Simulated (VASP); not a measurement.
# Si (I4_1/amd) in VASP: notebook

The runs below take Si through single point, with PBE+D4, PBE+D3(BJ), RPBE.

Program: VASP 6.6.1. These are calculated values, not measurements. Logs are shortened: lines on timing, memory, paths and dates and some standing lists are left out, and cuts for length are marked.

### 1 The cell of the first run

Symmetry: I4_1/amd, No. 141, tetragonal system. Conventional cell: a = 4.781 Å, b = 4.781 Å, c = 2.591 Å, α = 90.00°, β = 90.00°, γ = 90.00°. Within 3.3 Å of Si (site symmetry -4m2) lie 10 Si at 2.48 to 3.08 Å.

### 2 Single point, PBE+D4

Input file INCAR:

```
SYSTEM = Si
ALGO = Normal ; EDIFF = 1E-6
ENCUT = 520 ; GGA = PE
ISIF = 2 ; ISMEAR = 1
IVDW = 13 ; LASPH = .TRUE.
LCHARG = .FALSE. ; LREAL = .FALSE.
LWAVE = .FALSE. ; NBANDS = 11
NELM = 100 ; PREC = Accurate
SIGMA = 0.1
```

Input file KPOINTS:

```
k-points
0
G
  12 12 12
  0 0 0
```

Input file POSCAR:

```
Si
1.0
   -2.3902969612      2.3902969612      1.2955611608
    2.3902969612     -2.3902969612      1.2955611608
    2.3902969612      2.3902969612     -1.2955611608
Si
2
Direct
    0.2500000000      0.7500000000      0.5000000000
    0.5000000000      0.5000000000      0.0000000000
```

Potentials or basis: VASP PAW PBE potentials, release 64 (Si).

The run is started by

```console
$ cat potpaw_PBE.64/Si/POTCAR > POTCAR
$ mpirun -np 1 vasp_std > vasp.out
```

OUTCAR:

```text
SYSTEM = Si
   EDIFF = 1E-6
   ENCUT = 520
   GGA = PE
   ISIF = 2
   ISMEAR = 1
   IVDW = 13
   LASPH = .TRUE.
   LREAL = .FALSE.
   NELM = 100
   PREC = Accurate

 ion  position               nearest neighbor table
   1  0.250  0.750  0.500-   2 2.48   2 2.48   2 2.48   2 2.48   2 3.08   2 3.08   2 3.08   2 3.08

   2  0.500  0.500  0.000-   1 2.48   1 2.48   1 2.48   1 2.48   1 3.08   1 3.08   1 3.08   1 3.08

  LATTYP: Found a body centered tetragonal cell.
 ALAT       =     4.7805939224
 C/A-ratio  =     0.5420084541

  Lattice vectors:

 A1 = (  -2.3902969612,   2.3902969612,   1.2955611608)
 A2 = (   2.3902969612,  -2.3902969612,   1.2955611608)
 A3 = (   2.3902969612,   2.3902969612,  -1.2955611608)

Analysis of symmetry for initial positions (statically):
=====================================================================
 Subroutine PRICEL returns:
 Original cell was already a primitive cell.

 Routine SETGRP: Setting up the symmetry group for a
 body centered tetragonal supercell.

 Subroutine GETGRP returns: Found 16 space group operations
 (whereof  8 operations were pure point group operations)
 out of a pool of 16 trial point group operations.

The static configuration has the point symmetry D_2d.
 The point group associated with its full space group is D_4h.

Analysis of symmetry for dynamics (positions and initial velocities):
=====================================================================
 Subroutine PRICEL returns:
 Original cell was already a primitive cell.

 Routine SETGRP: Setting up the symmetry group for a
 body centered tetragonal supercell.

 Subroutine GETGRP returns: Found 16 space group operations
 (whereof  8 operations were pure point group operations)
 out of a pool of 16 trial point group operations.

The dynamic configuration has the point symmetry D_2d.
 The point group associated with its full space group is D_4h.

 Subroutine INISYM returns: Found 16 space group operations
 (whereof  8 operations are pure point group operations),
 and found     1 'primitive' translations

----------------------------------------------------------------------------------------

                                     Primitive cell

  volume of cell :      29.6089

  direct lattice vectors                    reciprocal lattice vectors
    -2.390296961  2.390296961  1.295561161     0.000000000  0.209179030  0.385933150
[... 94 lines left out ...]
   POTIM  = 0.5000    time-step for ionic-motion
   TEBEG  =    0.0;   TEEND  =   0.0 temperature during run
   PSTRESS=    0.0 pullay stress
   NELECT =       8.0000    total number of electrons
   NUPDOWN=      -1.0000    fix difference up-down
   EMIN   =  10.00;   EMAX   =-10.00  energy-range for DOS
   EFERMI =   0.00;   METHOD = LEGACY
   ISMEAR =     1;   SIGMA  =   0.10  broadening in eV -4-tet -1-fermi 0-gaus
   EFERMI_NEDOS =   21; number of points for ismear=-14 and -15
   IALGO  =     38    algorithm
   IMIX   =      4    mixing-type and parameters
     AMIX     =   0.40;   BMIX     =  1.00
     AMIX_MAG =   1.60;   BMIX_MAG =  1.00
  volume/ion in A,a.u.               =      14.80        99.91
  Fermi-wavevector in a.u.,A,eV,Ry     =   1.058354  1.999999 15.240065  1.120113
  Thomas-Fermi vector in A             =   2.193660
   LORBIT       =      0    0 simple, 1 ext, 2 COOP (PROOUT), +10 PAW based schemes
   GGA     = PE    functional components
   LHFCALC =     F    Hartree Fock is set to
   AEXX    =    0.0000 exact exchange contribution
   IVDW    =    13    specifies the selected vdW correction
   LEPSILON=     F    determine dielectric tensor
   LRPA    =     F    only Hartree local field effects (RPA)
 non-spin polarized calculation
 Methfessel and Paxton  Order N= 1 SIGMA  =   0.10
  energy-cutoff  :      520.00
  volume of cell :       29.61
 maximum number of plane-waves:       808
   NGX = 13   NGY = 13   NGZ = 13

 number of electron       7.9999999 magnetization

 Free energy of the ion-electron system (eV)
  ---------------------------------------------------
  ext. energy  EPLUGINS =         0.00000000
  ---------------------------------------------------
  free energy    TOTEN  =       -10.25764973 eV

  energy without entropy =      -10.25731221  energy(sigma->0) =      -10.25753722

 E-fermi :   9.6149     XC(G=0): -11.0239

 val. band max:        9.6008635176   @ k =   0.3333   0.2500   0.0000
 cond. band min:       9.6214636313   @ k =   0.1667  -0.0000   0.0000
 fundamental gap:      0.0206001137
 Fermi energy:         9.6148936237

 k-point     1 :       0.0000    0.0000    0.0000
  band No.  band energies     occupation
      1      -4.4740      2.00000
      2       6.8677      2.00000
      3       6.8677      2.00000
      4       7.3149      2.00000
      5      10.9211     -0.00000
      6      17.2400      0.00000
      7      18.4911      0.00000
      8      18.4911      0.00000
      9      19.4771      0.00000
     10      19.6837      0.00000
     11      20.5245      0.00000
[... 309 lines left out ...]
 k-point    24 :      -0.4167    0.1667   -0.0000
  band No.  band energies     occupation
      1      -1.8829      2.00000
      2       3.1308      2.00000
      3       7.1552      2.00000
      4       9.3112      2.00015
      5      11.4120     -0.00000
      6      13.2639      0.00000
      7      13.5906      0.00000
      8      16.4637      0.00000
      9      17.7596      0.00000
     10      18.9894      0.00000
     11      20.3794      0.00000

 [... further k-points ...]

------------------------ aborting loop because EDIFF is reached ----------------------------------------

  DFT-D4 for vdW energy calculation

  Edisp (eV):   -0.86982

  FORCE on cell =-STRESS in cart. coord.  units (eV):
  Direction    XX          YY          ZZ          XY          YZ          ZX
  --------------------------------------------------------------------------------------
  -------------------------------------------------------------------------------------
  Total      -0.01357    -0.01357    -0.00939     0.00000    -0.00000     0.00000
  in kB      -0.73416    -0.73416    -0.50838     0.00000    -0.00000     0.00000
  external pressure =       -0.66 kB  Pullay stress =        0.00 kB

 VOLUME and BASIS-vectors are now :
 -----------------------------------------------------------------------------
  energy-cutoff  :      520.00
  volume of cell :       29.61
      direct lattice vectors                 reciprocal lattice vectors
    -2.390296961  2.390296961  1.295561161     0.000000000  0.209179030  0.385933150
     2.390296961 -2.390296961  1.295561161     0.209179030  0.000000000  0.385933150
     2.390296961  2.390296961 -1.295561161     0.209179030  0.209179030  0.000000000

 POSITION                                       TOTAL-FORCE (eV/Angst)
 -----------------------------------------------------------------------------------
      2.39030      0.00000      0.64778        -0.000000      0.000000      0.000000
      0.00000      0.00000      1.29556         0.000000     -0.000000     -0.000000
 -----------------------------------------------------------------------------------
    total drift:                                0.000000      0.000000      0.000000

  FREE ENERGIE OF THE ION-ELECTRON SYSTEM (eV)
  ---------------------------------------------------
  free  energy   TOTEN  =       -11.1274731650 eV

  energy  without entropy=      -11.1271356497  energy(sigma->0) =      -11.12736066
```

OSZICAR:

```text
N       E                     dE             d eps       ncg     rms          rms(c)
DAV:   1     0.467912460525E+01    0.46791E+01   -0.33636E+03  3586   0.608E+02
DAV:   2    -0.987635267638E+01   -0.14555E+02   -0.14056E+02  4668   0.811E+01
DAV:   3    -0.102683351195E+02   -0.39198E+00   -0.39015E+00  4686   0.110E+01
DAV:   4    -0.102698842491E+02   -0.15491E-02   -0.15490E-02  4341   0.859E-01
DAV:   5    -0.102698910560E+02   -0.68069E-05   -0.68064E-05  4491   0.525E-02    0.426E+00
DAV:   6    -0.102628495307E+02    0.70415E-02   -0.22166E-03  4199   0.267E-01    0.247E+00
DAV:   7    -0.102576485919E+02    0.52009E-02   -0.55289E-03  3955   0.440E-01    0.216E-01
DAV:   8    -0.102576539992E+02   -0.54073E-05   -0.26485E-04  4395   0.101E-01    0.569E-02
DAV:   9    -0.102576503755E+02    0.36237E-05   -0.97286E-06  4277   0.187E-02    0.942E-03
DAV:  10    -0.102576497291E+02    0.64645E-06   -0.12182E-06  2835   0.625E-03
   1 F= -.11127473E+02 E0= -.11127361E+02  d E =-.337515E-03
```

Run time: 37 s. Hardware: 1 thread of Intel Xeon 6975P-C (Granite Rapids), shared host; peak memory 0.17 GiB.

Results:

```yaml
Free_energy: -11.1275 eV
Pressure: -0.1 GPa
Band_gap_on_the_k_mesh: zero (band 4 reaches 11.50 eV, above the bottom of band 5 at 5.12 eV)
Dispersion_energy_per_atom: -0.435 eV
```

Levels at points of the mesh, in eV from the Fermi level:
```tsv
k point	band 1	band 2	band 3	band 4	band 5	band 6	band 7	band 8
(0.00, 0.00, 0.00)	-14.09	-2.75	-2.75	-2.30	1.31	7.63	8.88	8.88
(0.50, 0.00, 0.00)	-7.60	-6.93	-2.33	-1.75	-1.54	0.98	4.49	5.41
(0.50, 0.50, 0.00)	-10.98	-10.98	0.10	0.10	2.30	2.30	8.88	8.88
(0.50, 0.50, 0.50)	-8.59	-8.59	-7.07	-7.07	6.23	6.23	12.98	12.98
```

Caveat: pairwise dispersion overbinds metals, which lowers pressure and volume.

[end of part 1 of 2]
